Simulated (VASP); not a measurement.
# Co2Pd (P-3m1) in VASP: further runs, part 2 of 2

VASP 6.6.1. The steps go on from the part before.

## Step 3: Relaxation of cell and atoms, PBEsol+D4, collinear spin, ferromagnetic start

The input, INCAR:

```
SYSTEM = Co2Pd
PREC = Accurate ; ENCUT = 600
EDIFF = 1E-6 ; ISMEAR = -1
SIGMA = 0.05 ; LREAL = .False.
LASPH = .True. ; NELM = 150
ALGO = Normal ; ISIF = 3
LWAVE = .False. ; LCHARG = .False.
ISPIN = 2 ; MAGMOM = 0 2 2
LORBIT = 11 ; LMAXMIX = 4
GGA = PS ; IVDW = 13
IBRION = 2 ; NSW = 60
EDIFFG = -0.01
```

The input, KPOINTS:

```
regular mesh
0
Gamma
  12 12 4
  0 0 0
```

The input, POSCAR:

```
Co2Pd
1.0
    2.6379305253      0.0000000000      0.0000000000
   -1.3189652627      2.2845148484      0.0000000000
    0.0000000000      0.0000000000      6.3193440000
Pd Co
1 2
Direct
    0.0000000000      0.0000000000      0.0000000000
    0.6666666667      0.3333333333      0.3497780000
    0.3333333333      0.6666666667      0.6502220000
```

Potentials or basis: VASP PAW PBE potentials, release 64 (Pd, Co).

The run is started by

```console
$ cat potpaw_PBE.64/Pd/POTCAR potpaw_PBE.64/Co/POTCAR > POTCAR
$ mpirun -np 1 vasp_std > vasp.out
```

OUTCAR:

```text
SYSTEM = Co2Pd
   PREC = Accurate
   ENCUT = 600
   EDIFF = 1E-6
   ISMEAR = -1
   LREAL = .False.
   LASPH = .True.
   NELM = 150
   ISIF = 3
   ISPIN = 2
   LORBIT = 11
   GGA = PS
   IVDW = 13
   IBRION = 2
   NSW = 60
   EDIFFG = -0.01

 ion  position               nearest neighbor table
   1  0.000  0.000  0.000-   2 2.68   3 2.68   2 2.68   3 2.68   2 2.68   3 2.68
   2  0.667  0.333  0.350-   3 2.43   3 2.43   3 2.43   1 2.68   1 2.68   1 2.68
   3  0.333  0.667  0.650-   2 2.43   2 2.43   2 2.43   1 2.68   1 2.68   1 2.68

  LATTYP: Found a hexagonal cell.
 ALAT       =     2.6379305253
 C/A-ratio  =     2.3955687761

  Lattice vectors:

 A1 = (   2.6379305253,   0.0000000000,   0.0000000000)
 A2 = (  -1.3189652627,   2.2845148484,   0.0000000000)
 A3 = (   0.0000000000,   0.0000000000,   6.3193440000)

Analysis of symmetry for initial positions (statically):
=====================================================================
 Subroutine PRICEL returns:
 Original cell was already a primitive cell.

 Routine SETGRP: Setting up the symmetry group for a
 hexagonal supercell.

 Subroutine GETGRP returns: Found 12 space group operations
 (whereof 12 operations were pure point group operations)
 out of a pool of 24 trial point group operations.

The static configuration has the point symmetry D_3d.

Analysis of symmetry for dynamics (positions and initial velocities):
=====================================================================
 Subroutine PRICEL returns:
 Original cell was already a primitive cell.

 Routine SETGRP: Setting up the symmetry group for a
 hexagonal supercell.

 Subroutine GETGRP returns: Found 12 space group operations
 (whereof 12 operations were pure point group operations)
 out of a pool of 24 trial point group operations.

The dynamic configuration has the point symmetry D_3d.

Analysis of structural, dynamic, and magnetic symmetry:
=====================================================================
 Subroutine PRICEL returns:
 Original cell was already a primitive cell.
[... 144 lines left out ...]
  volume of cell :       38.08
 maximum number of plane-waves:      1284
 NGX is ok and might be reduce to    24
   NGX = 11   NGY = 11   NGZ = 25

--------------------------------------- Ionic step        1  -------------------------------------------

 number of electron      27.9999996 magnetization       3.7738508

 Free energy of the ion-electron system (eV)
  ---------------------------------------------------
  ext. energy  EPLUGINS =         0.00000000
  ---------------------------------------------------
  free energy    TOTEN  =       -21.12150742 eV

  energy without entropy =      -21.09986474  energy(sigma->0) =      -21.11068608

 E-fermi :   9.5351     XC(G=0): -13.2335

 val. band max:        9.5338852310   @ k =   0.5000   0.0000   0.0000
 cond. band min:       9.5391221029   @ k =   0.2500   0.0833   0.2500
 fundamental gap:      0.0052368719
 Fermi energy:         9.5351112898

 spin component 1

 k-point     1 :       0.0000    0.0000    0.0000
  band No.  band energies     occupation
      1       1.2228      1.00000
      2       3.5563      1.00000
      3       4.4293      1.00000
      4       6.2360      1.00000
      5       6.2360      1.00000
      6       6.5319      1.00000
[... 1215 lines left out ...]
  FREE ENERGIE OF THE ION-ELECTRON SYSTEM (eV)
  ---------------------------------------------------
  free  energy   TOTEN  =       -21.9840050204 eV

  energy  without entropy=      -21.9654893793  energy(sigma->0) =      -21.97474720

[... ionic steps 4 to 8 ...]

--------------------------------------- Ionic step        9  -------------------------------------------

 number of electron      28.0000002 magnetization       3.6528976

------------------------ aborting loop because EDIFF is reached ----------------------------------------
[... 77 lines left out ...]
--------------------------------------- Ionic step       11  -------------------------------------------

 number of electron      28.0000002 magnetization       3.6513516

 Free energy of the ion-electron system (eV)
  ---------------------------------------------------
  ext. energy  EPLUGINS =         0.00000000
  ---------------------------------------------------
  free energy    TOTEN  =       -21.19258881 eV

  energy without entropy =      -21.17431208  energy(sigma->0) =      -21.18345044

 E-fermi :  10.6400     XC(G=0): -13.6661

 val. band max:       10.6375127558   @ k =  -0.0833   0.4167   0.2500
 cond. band min:      10.6415576430   @ k =   0.0000   0.2500   0.2500
 fundamental gap:      0.0040448872
 Fermi energy:        10.6400023931

 spin component 1

 k-point     1 :       0.0000    0.0000    0.0000
  band No.  band energies     occupation
      1       1.8476      1.00000
      2       4.1365      1.00000
      3       5.1998      1.00000
      4       6.9883      1.00000
      5       6.9883      1.00000
      6       7.3989      1.00000
[... 1133 lines left out ...]
  FREE ENERGIE OF THE ION-ELECTRON SYSTEM (eV)
  ---------------------------------------------------
  free  energy   TOTEN  =       -21.9844004424 eV

  energy  without entropy=      -21.9661237146  energy(sigma->0) =      -21.97526208

 reached required accuracy - stopping structural energy minimisation

 total charge

# of ion       s       p       d       tot
------------------------------------------
    1        0.583   0.668   8.546   9.797
    2        0.474   0.491   7.247   8.212
    3        0.474   0.491   7.247   8.212
--------------------------------------------------
tot          1.530   1.650  23.039  26.220

 magnetization (x)

# of ion       s       p       d       tot
------------------------------------------
    1       -0.011  -0.030   0.229   0.187
    2       -0.010  -0.032   1.781   1.739
    3       -0.010  -0.032   1.781   1.739
--------------------------------------------------
tot         -0.032  -0.094   3.790   3.665
```

OSZICAR:

```text
N       E                     dE             d eps       ncg     rms          rms(c)
DAV:   1     0.191194541319E+03    0.19119E+03   -0.13940E+04  5528   0.185E+03
DAV:   2    -0.129044538770E+02   -0.20410E+03   -0.19103E+03  5576   0.344E+02
[... 94 lines left out ...]
DAV:   2    -0.211926875717E+02    0.62260E-03   -0.39100E-03  6124   0.948E-01    0.122E-01
DAV:   3    -0.211927861399E+02   -0.98568E-04   -0.14245E-03  6440   0.753E-01    0.169E-01
DAV:   4    -0.211925970178E+02    0.18912E-03   -0.52311E-04  7628   0.423E-01    0.427E-02
DAV:   5    -0.211925954324E+02    0.15855E-05   -0.20332E-05  7036   0.722E-02    0.323E-02
DAV:   6    -0.211925886885E+02    0.67439E-05   -0.11845E-05  6132   0.578E-02    0.364E-03
DAV:   7    -0.211925888080E+02   -0.11952E-06   -0.13899E-06  3276   0.122E-02
  11 F= -.21984400E+02 E0= -.21975262E+02  d E =-.352552E-04  mag=     3.6514
```

CONTCAR:

```text
Co2Pd
   1.00000000000000
     2.5727690042348370    0.0000000000014245   -0.0000000000000000
    -1.2863845021649498    2.2280833158023077   -0.0000000000000000
    -0.0000000000000000   -0.0000000000000000    6.1815237243987369
  Pd              Co
     1     2
Direct
     1.0000000000000000    1.0000000000000000    0.0000000000000000
     0.6666666667000030    0.3333333332999970    0.3493908378800332
     0.3333333332999970    0.6666666667000030    0.6506091621199667

  0.00000000E+00  0.00000000E+00  0.00000000E+00
  0.00000000E+00  0.00000000E+00  0.00000000E+00
  0.00000000E+00  0.00000000E+00  0.00000000E+00
```

It took 15 min on 1 thread of Intel Xeon Platinum 8259CL at 2.50GHz (Skylake/Cascade Lake), shared host; peak memory 0.28 GiB.

What came out:

| Item | Value |
| --- | --- |
| Free energy | -21.9844 eV |
| Relaxed volume | 11.81 Å³/atom |
| Relaxed cell | a = 2.573 Å, b = 2.573 Å, c = 6.182 Å, α = 90.00°, β = 90.00°, γ = 120.00° |
| Space group after relaxing (to 0.1 Å) | P-3m1 (No. 164) |
| Energy gained by relaxing | 40.5 meV/atom |
| Ionic steps | 11 |
| Pressure after relaxing | 0.1 GPa |
| Net moment | 3.65 μB per cell |
| Site moments | Pd +0.19; Co +1.74 μB |
| Valence electrons inside the program's atomic spheres | Pd 9.80; Co 8.21 |
| Dispersion energy per atom | -0.264 eV |

The path:
| step | energy change (eV) | largest force (eV/Å) | pressure (GPa) | volume (Å³) |
| --- | --- | --- | --- | --- |
| 1 | 0.0000 | 0.0622 | -13.83 | 38.08 |
| 2 | 0.1160 | 0.3032 | 26.80 | 32.36 |
| 3 | -0.1211 | 0.0718 | -0.38 | 35.52 |
| 4 | -0.1211 | 0.0747 | -0.08 | 35.47 |
| 5 | -0.1211 | 0.0778 | 0.25 | 35.42 |
| 6 | -0.1214 | 0.0027 | -0.34 | 35.50 |
| 7 | -0.1214 | 0.0163 | -0.32 | 35.49 |
| 8 | -0.1214 | 0.0206 | -0.22 | 35.48 |
| 9 | -0.1214 | 0.0176 | -0.13 | 35.49 |
| 10 | -0.1214 | 0.0168 | -0.18 | 35.49 |
| 11 | -0.1215 | 0.0000 | 0.08 | 35.43 |

Final structure:
```
Pd Co
1.0
     2.57277    0.00000    0.00000
    -1.28638    2.22808    0.00000
     0.00000    0.00000    6.18152
Pd Co
1 2
Cartesian
  1.2864 2.2281 0.0000
  1.2864 0.7427 2.1598
  0.0000 1.4854 4.0218
```

Levels at points of the mesh, in eV from the Fermi level:
Spin up:
```
           k point  band 14  band 15  band 16  band 17  band 18  band 19
(0.00, 0.00, 0.00)    -1.67    -1.14    -1.14    -1.11    -1.11    11.11
(0.50, 0.00, 0.00)    -0.51     0.06     1.80     2.11     2.66     6.87
(0.00, 0.00, 0.50)    -1.70    -1.70    -0.62    -0.62     0.18     6.81
(0.50, 0.00, 0.50)    -0.72    -0.17     0.05     2.55     3.04     6.62
```
Spin down:
| k point | band 9 | band 10 | band 11 | band 12 | band 13 | band 14 | band 15 | band 16 |
| --- | --- | --- | --- | --- | --- | --- | --- | --- |
| (0.00, 0.00, 0.00) | -1.61 | -1.01 | -1.01 | -0.64 | -0.48 | -0.48 | 0.25 | 0.25 |
| (0.50, 0.00, 0.00) | -0.95 | -0.88 | 0.20 | 0.98 | 0.98 | 1.06 | 1.21 | 2.63 |
| (0.00, 0.00, 0.50) | -1.03 | -1.00 | -1.00 | -0.78 | -0.78 | 0.17 | 0.17 | 0.29 |
| (0.50, 0.00, 0.50) | -0.62 | -0.44 | 0.02 | 0.22 | 0.63 | 0.84 | 0.98 | 1.12 |

Caveat: the PAW data sets were made with another functional, which shifts forces and pressure a little.

## Step 4: Single point, PBEsol+D3(BJ), collinear spin, ferromagnetic start

This run uses another cell than the first one, of 11.69 Å³/atom.

The input, INCAR:

```
  PREC = Accurate
  ENCUT = 690
  EDIFF = 1E-6
  ISMEAR = -1
  SIGMA = 0.05
  LREAL = False
  LASPH = True
  NELM = 200
  ALGO = Normal
  ISIF = 2
  LWAVE = False
  LCHARG = True
  ISPIN = 2
  MAGMOM = 0 2 2
  LORBIT = 11
  LMAXMIX = 4
  GGA = PS
  IVDW = 12
  LELF = True
  LVHAR = True
  NBANDS = 37
  GGA_COMPAT = False
```

The input, KPOINTS:

```
Automatic mesh
0
Gamma
  12 12 4
```

The input, POSCAR:

```
Co2Pd
1.0
    2.5644091579      0.0000000000      0.0000000000
   -1.2822045790      2.2208434765      0.0000000000
    0.0000000000      0.0000000000      6.1582414968
Pd Co
1 2
Direct
    0.0000000000      0.0000000000      0.0000000000
    0.6666666667      0.3333333333      0.3490997098
    0.3333333333      0.6666666667      0.6509002902
```

Potentials or basis: VASP PAW PBE potentials, release 64 (Pd_sv_GW, Co_sv).

The run is started by

```console
$ cat potpaw_PBE.64/Pd_sv_GW/POTCAR potpaw_PBE.64/Co_sv/POTCAR > POTCAR
$ mpirun -np 1 vasp_std > vasp.out
```

It took 4.7 min on 1 thread of Intel Xeon Platinum 8488C (Sapphire Rapids), shared host; peak memory 0.37 GiB.

It converged, with:

| Item | Value |
| --- | --- |
| Free energy | -21.3129 eV |
| Pressure | -0.8 GPa |
| Net moment | 3.65 μB per cell |
| Site moments | Pd +0.22; Co +1.76 μB |
| Valence electrons inside the program's atomic spheres | Pd 15.77; Co 15.04 |
| Dispersion energy per atom | -0.478 eV |

Stress tensor (GPa, compression positive):
```
-0.78  0.00  0.00
 0.00 -0.78  0.00
 0.00  0.00 -0.94
```

Levels at points of the mesh, in eV from the Fermi level:
Spin up:
```
           k point  band 25  band 26  band 27  band 28  band 29  band 30  band 31  band 32
(0.00, 0.00, 0.00)    -1.68    -1.68    -1.16    -1.16    -1.11    -1.11    11.15    11.74
(0.50, 0.00, 0.00)    -0.52    -0.49     0.06     1.80     2.10     2.63     6.92     8.13
(0.00, 0.00, 0.50)    -1.75    -1.72    -1.72    -0.61    -0.61     0.12     6.88    16.81
(0.50, 0.00, 0.50)    -0.80    -0.71    -0.24     0.05     2.56     3.04     6.67    10.10
```
Spin down:
```tsv
k point	band 20	band 21	band 22	band 23	band 24	band 25	band 26	band 27	band 28	band 29
(0.00, 0.00, 0.00)	-1.76	-1.66	-1.03	-1.03	-0.67	-0.48	-0.48	0.26	0.26	0.80
(0.50, 0.00, 0.00)	-1.68	-0.96	-0.91	0.20	1.01	1.01	1.09	1.24	2.63	2.63
(0.00, 0.00, 0.50)	-1.61	-1.06	-1.01	-1.01	-0.79	-0.79	0.18	0.18	0.22	1.04
(0.50, 0.00, 0.50)	-0.81	-0.66	-0.44	-0.03	0.22	0.65	0.87	1.01	1.16	3.43
```

Caveat: the PAW data sets were made with another functional, which shifts forces and pressure a little.

## Step 5: Single point, PBEsol+D4, collinear spin, ferromagnetic start

This run uses another cell than the first one, of 11.85 Å³/atom.

The input, INCAR:

```
SYSTEM = Co2Pd
ALGO = Normal
EDIFF = 1E-6
ENCUT = 690
GGA = PS
GGA_COMPAT = .FALSE.
ISIF = 2
ISMEAR = -1
ISPIN = 2
IVDW = 13
LASPH = .TRUE.
LCHARG = .TRUE.
LELF = .TRUE.
LMAXMIX = 4
LORBIT = 11
LREAL = .FALSE.
LVHAR = .TRUE.
LWAVE = .FALSE.
MAGMOM = 0 2 2
NBANDS = 37
NELM = 200
PREC = Accurate
SIGMA = 0.05
```

The input, KPOINTS:

```
k-points
0
G
  12 12 4
  0 0 0
```

The input, POSCAR:

```
Co2Pd
1.0
    2.5757775507      0.0000000000      0.0000000000
   -1.2878887754      2.2306887934      0.0000000000
    0.0000000000      0.0000000000      6.1883815908
Pd Co
1 2
Direct
    0.0000000000      0.0000000000      0.0000000000
    0.6666666667      0.3333333333      0.3492513622
    0.3333333333      0.6666666667      0.6507486378
```

The run is started by

```console
$ cat potpaw_PBE.64/Pd_sv_GW/POTCAR potpaw_PBE.64/Co_sv/POTCAR > POTCAR
$ mpirun -np 1 vasp_std > vasp.out
```

Wall time 6.2 min (1 thread of Intel Xeon Platinum 8488C (Sapphire Rapids), shared host); peak memory 0.37 GiB.

Results (log left out):

```
Free energy                                           : -20.6832 eV
Pressure                                              : -0.8 GPa
Net moment                                            : 3.67 μB per cell
Site moments                                          : Pd +0.22; Co +1.77 μB
Valence electrons inside the program's atomic spheres : Pd 15.76; Co 15.03
Dispersion energy per atom                            : -0.263 eV
```

Stress tensor (GPa, compression positive):
```
-0.74  0.00  0.00
 0.00 -0.74  0.00
 0.00  0.00 -0.93
```

Levels at points of the mesh, in eV from the Fermi level:
Spin up:
| k point | band 26 | band 27 | band 28 | band 29 | band 30 | band 31 |
| --- | --- | --- | --- | --- | --- | --- |
| (0.00, 0.00, 0.00) | -1.68 | -1.15 | -1.15 | -1.12 | -1.12 | 11.03 |
| (0.50, 0.00, 0.00) | -0.51 | 0.05 | 1.76 | 2.06 | 2.61 | 6.82 |
| (0.00, 0.00, 0.50) | -1.71 | -1.71 | -0.63 | -0.63 | 0.13 | 6.75 |
| (0.50, 0.00, 0.50) | -0.72 | -0.22 | 0.04 | 2.52 | 2.99 | 6.56 |
Spin down:
```csv
k point,band 21,band 22,band 23,band 24,band 25,band 26,band 27,band 28
"(0.00, 0.00, 0.00)",-1.62,-1.00,-1.00,-0.64,-0.47,-0.47,0.27,0.27
"(0.50, 0.00, 0.00)",-0.94,-0.88,0.20,1.00,1.00,1.08,1.23,2.59
"(0.00, 0.00, 0.50)",-1.02,-0.99,-0.99,-0.77,-0.77,0.19,0.19,0.23
"(0.50, 0.00, 0.50)",-0.64,-0.43,-0.01,0.22,0.65,0.86,1.00,1.14
```

Caveat: the PAW data sets were made with another functional, which shifts forces and pressure a little.

## Step 6: The runs side by side

| task | level | potentials or basis | cell | cutoff (eV) | gap on the mesh (eV) | pressure (GPa) | moment (μB) |
| --- | --- | --- | --- | --- | --- | --- | --- |
| single point | LDA | VASP PAW LDA potentials, release 64 (Pd, Co) | a = 2.638, b = 2.638, c = 6.319 Å, angles 90.0, 90.0, 120.0°, 3 atoms, atomic positions A | 520 | none | -17.4 | 3.66 |
| relaxation of cell and atoms | PBEsol+D4 | VASP PAW PBE potentials, release 64 (Pd, Co) | relaxed from a = 2.638, b = 2.638, c = 6.319 Å, angles 90.0, 90.0, 120.0°, 3 atoms, atomic positions A | 600 | none | 0.1 | 3.65 |
| single point | PBEsol+D3(BJ) | VASP PAW PBE potentials, release 64 (Pd_sv_GW, Co_sv) | a = 2.564, b = 2.564, c = 6.158 Å, angles 90.0, 90.0, 120.0°, 3 atoms, atomic positions B | 690 | none | -0.8 | 3.65 |
| single point | PBEsol+D4 | VASP PAW PBE potentials, release 64 (Pd_sv_GW, Co_sv) | a = 2.576, b = 2.576, c = 6.188 Å, angles 90.0, 90.0, 120.0°, 3 atoms, atomic positions C | 690 | none | -0.8 | 3.67 |

Alike in all rows: spin collinear, ferromagnetic start; k mesh 12 × 12 × 4; smearing fermi-dirac 0.05 eV.

Caveats: the PAW data sets were made with another functional, which shifts forces and pressure a little (at least some runs); the cell stands under tension (at least some runs).

Absolute energies hang on the potentials; compare differences alone.
